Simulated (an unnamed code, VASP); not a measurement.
# Al2O3 (Corundum): VASP beside the unnamed code, part 2 of 2

Aim: how closely do two programs agree when they are given the same cell, functional and k mesh? The cell is taken from a series of runs on this material, whose earlier steps may have relaxed, scaled, displaced or heated it; both programs get it as it stands. Other levels of theory on this material are compared in a session of their own.

VASP 6.6.1 and the unnamed code.

So far. Step 2 (VASP: single point, r2SCAN with rVV10): The run ends at a pressure of -0.68 GPa, with forces up to 0.019 eV/Å.

**3. The unnamed code: single point, r2SCAN with rVV10**

Level of this step: the unnamed code beside VASP: Kohn-Sham DFT, plane waves, r2SCAN with rVV10 (unnamed code).

The unnamed code runs on its default PAW (the set named soft_2) files.

The same cell, functional and mesh now go to the unnamed code.

Input file input.yaml:

```yaml
crystal:
  lattice:
    - [2.376146192, 1.3718686436, 4.3239347811]
    - [-2.376146192, 1.3718686436, 4.3239347811]
    - [0.0, -2.7437372872, 4.3239347811]
  atoms:
    - { symbol: Al, position: [0.3519541723, 0.3519541723, 0.3519541723] }
    - { symbol: Al, position: [0.1480458277, 0.1480458277, 0.1480458277] }
    - { symbol: Al, position: [0.6480458277, 0.6480458277, 0.6480458277] }
    - { symbol: Al, position: [0.8519541723, 0.8519541723, 0.8519541723] }
    - { symbol: O, position: [0.5564025971, 0.9435974029, 0.25] }
    - { symbol: O, position: [0.25, 0.5564025971, 0.9435974029] }
    - { symbol: O, position: [0.9435974029, 0.25, 0.5564025971] }
    - { symbol: O, position: [0.4435974029, 0.0564025971, 0.75] }
    - { symbol: O, position: [0.75, 0.4435974029, 0.0564025971] }
    - { symbol: O, position: [0.0564025971, 0.75, 0.4435974029] }
kpoints:
  mp_grid: { grid: [6, 6, 6] }
hamiltonian:
  xc: r2scan
  dispersion: rvv10
scf:
  occupations: { method: fixed }
  n_extra_bands: 7
  lower_state_search: "off"
  convergence: { dr2_threshold: 1.0e-09 }
output:
  eigenvalues: true
basis:
  ecutwfc: 650
```

Started as:

```
dft run input.yaml --threads 24 --pin off --max-ram 44236MiB --backend cpu --events-out ev --progress --plain --runs-dir out
```

Numbers of over 12 decimals in the logs are rounded to 6 here.

The program printed:

```text
scf.n_extra_bands = 7 over 24 filled bands (N_el = 48.0): the run solves 31 bands
Engine: dft, x86_64-unknown-linux-gnu
Pseudopotentials: kind: paw
Pseudopotential: Al, paw, valence charge 3, recommended cutoff 500 eV (meta_gga), Al.paw
Pseudopotential: O, paw, valence charge 6, recommended cutoff 500 eV (meta_gga), O.paw
Functional definition: r2SCAN+rVV10
  parameter k0 = 0.174
  parameter k1 = 0.065
  parameter a1 = 4.9479
  exchange = r2scan_x(k0 = k0, k1 = k1, a1 = a1)
  correlation = r2scan_c + rvv10(11.95, 0.0093)
Crystal: 10 atoms, lattice volume = 84.570 Å³
Basis set: ecut = 650 eV, 3197 PW (Γ), exchange–correlation on 192×192×192 points (64 copies of the dense FFT grid, shifted against one another)
Bands: 31, of which v1, the nominal top of the filled ones, is band 24 counted from 1 (23 counted from 0)
Symmetry: 12 space group operations
Space group: R-3c (ITA 167), of the structure as read, at distance tolerance 4.4e-5 Å
k-points: 32 of 216
Non-local potential: Al, projectors of the file, l = 0: 2, l = 1: 2, l = 2: 1
Non-local potential: O, projectors of the file, l = 0: 2, l = 1: 2, l = 2: 1
PAW form: soft (Blöchl's): semilocal exchange-correlation on the pseudo side does not see the compensation charge
rVV10 density: all electrons in the spheres
PAW frozen core: Al, regenerated for the run's functional (the file was generated under x = pbe(κ = 0.804, μ = 0.219515), c = pbe(β = 0.066725))
PAW frozen core: O, regenerated for the run's functional (the file was generated under x = pbe(κ = 0.804, μ = 0.219515), c = pbe(β = 0.066725))
PAW one-centre angular grid: Al, 302 points (default); XC on 160 Gauss nodes
PAW one-centre angular grid: O, 302 points (default); XC on 160 Gauss nodes
Initial density: superposition of atomic densities (neutral atoms: chi_scale 0, normalization atom), corrected by the library's trained network
Initial wavefunctions: pseudopotential atomic-orbital guess
Functional: x = r2scan, c = r2scan + rvv10(b = 11.95, C = 0.0093); τ floored in thin density (d = 2e-4 eV/Å³)
SCF iter   1: F=-5587.466246 eV  HF=-5586.964893 eV  |F-HF|=5.01e-1  |Δ(HF+E_count)|=         —  Δρ=7.27e-3  dr2=3.42e-2  dr2_τ=6.06e-1  ethr=1.77e-3  ⟨swp⟩=5.7  Hψ=4390  notcnv=0  defer=144
preconditioner: auto → Resta (q_TF=auto, 2.483 Å⁻¹)  ε∞=3.3  [insulator: Δε(μ)=7.053 eV  Ē_g=18.271 eV  n_scr=20 (ndim 8)  ℏωp=28.0 eV  f_vac=0.000  ε∞_Penn≈3.3]
SCF iter   2: F=-5587.486850 eV  HF=-5587.495056 eV  |F-HF|=8.21e-3  |Δ(HF+E_count)|=   5.30e-1  Δρ=5.80e-3  dr2=2.11e-2  dr2_τ=6.59e-4  ethr=7.13e-5  ⟨swp⟩=3.5  Hψ=2330  notcnv=0  defer=160
SCF iter   3: F=-5587.486864 eV  HF=-5587.492900 eV  |F-HF|=6.04e-3  |Δ(HF+E_count)|=   2.16e-3  Δρ=3.66e-3  dr2=8.91e-3  dr2_τ=8.69e-4  ethr=4.40e-5  ⟨swp⟩=3.0  Hψ=1896  notcnv=0  defer=160
SCF iter   4: F=-5587.490817 eV  HF=-5587.491001 eV  |F-HF|=1.84e-4  |Δ(HF+E_count)|=   1.90e-3  Δρ=8.15e-4  dr2=4.13e-4  dr2_τ=5.10e-5  ethr=1.86e-5  ⟨swp⟩=2.0  Hψ=1698  notcnv=0  defer=160
SCF iter   5: F=-5587.490952 eV  HF=-5587.490972 eV  |F-HF|=1.95e-5  |Δ(HF+E_count)|=   2.90e-5  Δρ=2.62e-4  dr2=4.24e-5  dr2_τ=2.37e-6  ethr=8.61e-7  ⟨swp⟩=2.8  Hψ=1797  notcnv=0  defer=159
SCF iter   6: F=-5587.490963 eV  HF=-5587.490963 eV  |F-HF|=9.90e-8  |Δ(HF+E_count)|=   9.16e-6  Δρ=2.32e-5  dr2=3.57e-7  dr2_τ=2.53e-8  ethr=8.83e-8  ⟨swp⟩=2.0  Hψ=1642  notcnv=0  defer=116
SCF iter   7: F=-5587.491020 eV  HF=-5587.491020 eV  |F-HF|=1.60e-10  |Δ(HF+E_count)|=   5.77e-5  Δρ=1.71e-6  dr2=2.49e-9  dr2_τ=3.67e-10  ethr=7.43e-10  ⟨swp⟩=2.0  Hψ=1727  notcnv=0  defer=94
SCF iter   8: F=-5587.491020 eV  HF=-5587.491020 eV  |F-HF|=2.73e-12  |Δ(HF+E_count)|=  4.71e-10  Δρ=2.58e-7  dr2=5.06e-11  dr2_τ=7.27e-12  ethr=2.08e-12  ⟨swp⟩=12.9  Hψ=4451  notcnv=0
SCF 1 converged in 8 iterations: F = -5587.491020 eV  dr2 = 5.06e-11
  greatest PAW one-centre occupation: 0.866 electrons in one spin orbital (limit 2), on the O atom at site 8 (counted from 0), in its partial waves of l = 0
SCF converged after 8 iterations
Free energy (F): -5587.491020 eV
Harris-Foulkes:  -5587.491020 eV  (|F-HF|=2.73e-12)
Internal energy: -5587.491020 eV  (E = F + TS)
E sigma→0 (E₀):  -5587.491020 eV
Fermi energy:    7.401588 eV
--- Per-component energies (eV) ---
  E_band       = 35.928454
  E_kinetic    = 1193.896033
  E_local      = -1980.674781  (includes V_loc(G=0)·N_el)
  E_nonlocal   = 317.893252
  E_hartree    = 738.533897
  E_xc         = -598.584653
  E_vxc        = -778.686704  (∫ρ·V_xc dr)
  E_paw        = -2856.588233  (= ΣΔE_a)
  E_vpaw       = -240.762878  (= ΣTr[D̂ρ^β])
  E_aug_tail   = 0.001788  (compensation charges beyond the density's cutoff)
  E_vtau       = 47.193854  (kinetic-family band-sum trace: ∫τ·v_τ [+ j·A + Jᵃ·Aᵃ] dr)
  E_ewald      = -2401.536245
  E_core_change = -0.432078  (= ΣΔE_core)
  E_smearing   = -0.000000  (= −TS)
  E_closure    = -0.000000  (closes the sum)
  Σ components = -5587.491020   (vs F -5587.491020, Δ=0.00e0)
--- Band table (eV; the first three rows and the last of 32) ---
  k-point 0: bands = [... 20 lower, 6.8707, 7.3485, 7.3485, 7.4016, 14.5478, 17.5229, 19.4010, 20.0291, ... 3 higher]
  k-point 1: bands = [... 20 lower, 6.6795, 7.0388, 7.3058, 7.3435, 15.1779, 18.0447, 18.8868, 19.5785, ... 3 higher]
  k-point 2: bands = [... 20 lower, 6.5163, 6.8235, 7.1518, 7.2003, 16.5209, 18.2975, 18.5583, 18.9998, ... 3 higher]
  k-point 31: bands = [... 20 lower, 6.9981, 6.9981, 6.9981, 6.9981, 17.0293, 17.0293, 19.5787, 19.5787, ... 3 higher]
```

Run time: 2.1 s. Hardware: 24 threads of Intel Xeon 6975P-C (Granite Rapids), shared host; peak memory 1.6 GiB.

In the SCF lines HF is the Harris–Foulkes energy and dr2 the Hartree energy of the density residual, in eV; the loop may stop once dr2 is under the threshold and the program's other checks hold. Hψ counts applications of the Hamiltonian.

**4. Comparison**

Known differences besides the potentials themselves: VASP keeps PBE cores, the unnamed code makes them for the functional; fixed occupations in the unnamed code, narrow Gaussian smearing in VASP; the cutoff is 650 eV in the unnamed code and 580 eV in VASP. Total energies have different zeros and are not compared.

Both answers:

```tsv
quantity	unnamed code	VASP	difference
gap on the k mesh (eV)	7.146	7.162	-0.016
```

A gap on the mesh is an upper bound, since the band edges may lie between its points.

**5. The unnamed code: single point, r2SCAN with D4**

With cell and atoms fixed, the geometry can't cause a difference; cores, projectors, grids and the points listed under the comparison can.

The cell is taken from a series of runs on this material, whose earlier steps may have relaxed, scaled, displaced or heated it; both programs get it as it stands.

Edit input.yaml of step 3 so:

```diff
@@ -20,3 +20,3 @@
   xc: r2scan
-  dispersion: rvv10
+  dispersion: d4
 scf:
```

The program printed:

```text
[...]
Crystal: 10 atoms, lattice volume = 84.570 Å³
Basis set: ecut = 650 eV, 3197 PW (Γ), exchange–correlation on 180×180×180 points (64 copies of the dense FFT grid, shifted against one another)
Bands: 31, of which v1, the nominal top of the filled ones, is band 24 counted from 1 (23 counted from 0)
Symmetry: 12 space group operations
[...]
k-points: 32 of 216
[...]
--- Band table (eV; the first three rows and the last of 32) ---
  k-point 0: bands = [... 20 lower, 6.8801, 7.3562, 7.3562, 7.4092, 14.6010, 17.5770, 19.4264, 20.0711, ... 3 higher]
  k-point 1: bands = [... 20 lower, 6.6899, 7.0481, 7.3136, 7.3513, 15.2287, 18.0970, 18.9194, 19.6444, ... 3 higher]
  k-point 2: bands = [... 20 lower, 6.5265, 6.8332, 7.1604, 7.2085, 16.5695, 18.3407, 18.6166, 19.0419, ... 3 higher]
  k-point 31: bands = [... 20 lower, 7.0065, 7.0065, 7.0065, 7.0065, 17.0828, 17.0828, 19.6355, 19.6355, ... 3 higher]
[key lines of the parts left out:]
SCF converged after 9 iterations
Free energy (F): -5591.682726 eV
Fermi energy:    7.409203 eV
```

It took 1.2 s on 24 threads of Intel Xeon 6975P-C (Granite Rapids), shared host; peak memory 1.5 GiB.

**6. VASP: single point, r2SCAN with D4**

The same cell, functional and mesh now go to VASP, with its own data sets.

Input file INCAR:

```
SYSTEM = Al2O3
PREC = Accurate
ENCUT = 580
EDIFF = 1E-06
NELM = 120
ISMEAR = 0
SIGMA = 0.01
LREAL = .FALSE.
ALGO = Normal
METAGGA = R2SCAN
IVDW = 13
VDW_S6 = 1
VDW_S8 = 0.6018749
VDW_A1 = 0.51559235
VDW_A2 = 5.77342911
LASPH = .TRUE.
NBANDS = 34
LORBIT = 11
LWAVE = .FALSE.
LCHARG = .FALSE.
ISIF = 2
GGA_COMPAT = .FALSE.
EFERMI = MIDGAP
LMIXTAU = .TRUE.
KPAR = 2
```

Input file POSCAR:

```
Al2O3
1.0
    2.3761461920      1.3718686436      4.3239347811
   -2.3761461920      1.3718686436      4.3239347811
    0.0000000000     -2.7437372872      4.3239347811
Al O
4 6
Direct
    0.3519541723      0.3519541723      0.3519541723
    0.1480458277      0.1480458277      0.1480458277
    0.6480458277      0.6480458277      0.6480458277
    0.8519541723      0.8519541723      0.8519541723
    0.5564025971      0.9435974029      0.2500000000
    0.2500000000      0.5564025971      0.9435974029
    0.9435974029      0.2500000000      0.5564025971
    0.4435974029      0.0564025971      0.7500000000
    0.7500000000      0.4435974029      0.0564025971
    0.0564025971      0.7500000000      0.4435974029
```

Input file KPOINTS:

```
Automatic mesh
0
Gamma
6 6 6
0 0 0
```

Potentials, in the order of the species: Al and O (PBE family, release 64).

Started as:

```
mpirun -np 2 vasp_std
```

The program printed:

```text
[banner, memory and clock lines left out]
running    2 mpi-ranks, on    1 nodes
[...]
[... a notice as in an earlier step ...]

 LDA part: xc-table for (None), standard interpolation
 POSCAR, INCAR and KPOINTS ok, starting setup
[...]
entering main loop
       N       E                     dE             d eps       ncg     rms          rms(c)
DAV:   1     0.223639779670E+03    0.22364E+03   -0.27905E+04  2176   0.151E+03
DAV:   2    -0.103256056706E+03   -0.32690E+03   -0.31528E+03  2782   0.315E+02
DAV:   3    -0.117653303402E+03   -0.14397E+02   -0.14342E+02  2776   0.671E+01
DAV:   4    -0.117768331098E+03   -0.11503E+00   -0.11496E+00  2680   0.686E+00
[...]
DAV:  22    -0.962861614745E+02    0.78052E-05   -0.16170E-05  2468   0.235E-02    0.241E-02
DAV:  23    -0.962861597438E+02    0.17307E-05   -0.62351E-06  2612   0.153E-02    0.874E-03
DAV:  24    -0.962861605192E+02   -0.77546E-06   -0.81377E-07  1186   0.624E-03
   1 F= -.97321410E+02 E0= -.97321410E+02  d E =0.000000E+00
```

OUTCAR, selected parts (step 6):

```text
  Edisp (eV):   -1.03525

  Total      -0.69811    -0.69811    -0.69908     0.00000    -0.00000     0.00000
  in kB     -13.22578   -13.22578   -13.24406     0.00000    -0.00000     0.00000
  external pressure =      -13.23 kB  Pullay stress =        0.00 kB

 POSITION                                       TOTAL-FORCE (eV/Angst)
 -----------------------------------------------------------------------------------
      0.00000      0.00000      4.56548        -0.000000     -0.000000     -0.028626
      0.00000      0.00000      1.92042        -0.000000     -0.000000      0.028626
      0.00000      0.00000      8.40632        -0.000000     -0.000000      0.028626
      0.00000      0.00000     11.05138        -0.000000     -0.000000     -0.028626
     -0.92003      1.37187      7.56689        -0.017029     -0.000000     -0.000000
     -0.72806     -1.48270      7.56689         0.008514     -0.014747     -0.000000
      1.64809      0.11084      7.56689         0.008514      0.014747     -0.000000
      0.92003     -1.37187      5.40492         0.017029     -0.000000     -0.000000
      0.72806      1.48270      5.40492        -0.008514      0.014747     -0.000000
     -1.64809     -0.11084      5.40492        -0.008514     -0.014747     -0.000000
 -----------------------------------------------------------------------------------
    total drift:                                0.000000     -0.000000      0.000000

  FREE ENERGIE OF THE ION-ELECTRON SYSTEM (eV)
  ---------------------------------------------------
  free  energy   TOTEN  =       -97.3214099935 eV

  energy  without entropy=      -97.3214099935  energy(sigma->0) =      -97.32140999

[... 2 parts as in an earlier step ...]

[... 1 further part left out ...]
[key lines of the parts left out:]
E-fermi :   9.3984
```

The run ends at a pressure of -1.32 GPa, with forces up to 0.029 eV/Å.

**7. Side by side**

Both answers:

```tsv
quantity	unnamed code	VASP	difference
gap on the k mesh (eV)	7.192	7.211	-0.019
```

A gap on the mesh is an upper bound, since the band edges may lie between its points.

**8. Results**

| Quantity | Value |
| --- | --- |
| difference in gap on the k mesh (single point, r2SCAN with rVV10) | -0.016 eV |
| difference in gap on the k mesh (single point, r2SCAN with D4) | -0.019 eV |

The difference in gap on the k mesh is -0.019 eV (single point, r2SCAN with D4), within the 0.08 eV picked in this series as the mark of a large difference. 6 further pairs of this series are not shown here. How closely two codes agree says nothing of how well the functional describes the real material.

[Lines on the potential files, build, host, timing and source positions are cut from VASP's logs without a mark.]

[Logs are printed without paths, hosts, clocks, repeated set-up lines and the standing remarks that a program may print on its own settings, such as how far it seeks lower states.]

[Hosts, paths, dates, database ids (printed as entryN), source tags and the programs' standing remarks are cut or masked in the printed files.]

[VASP runs that did not converge can be left out without a line of their own.]
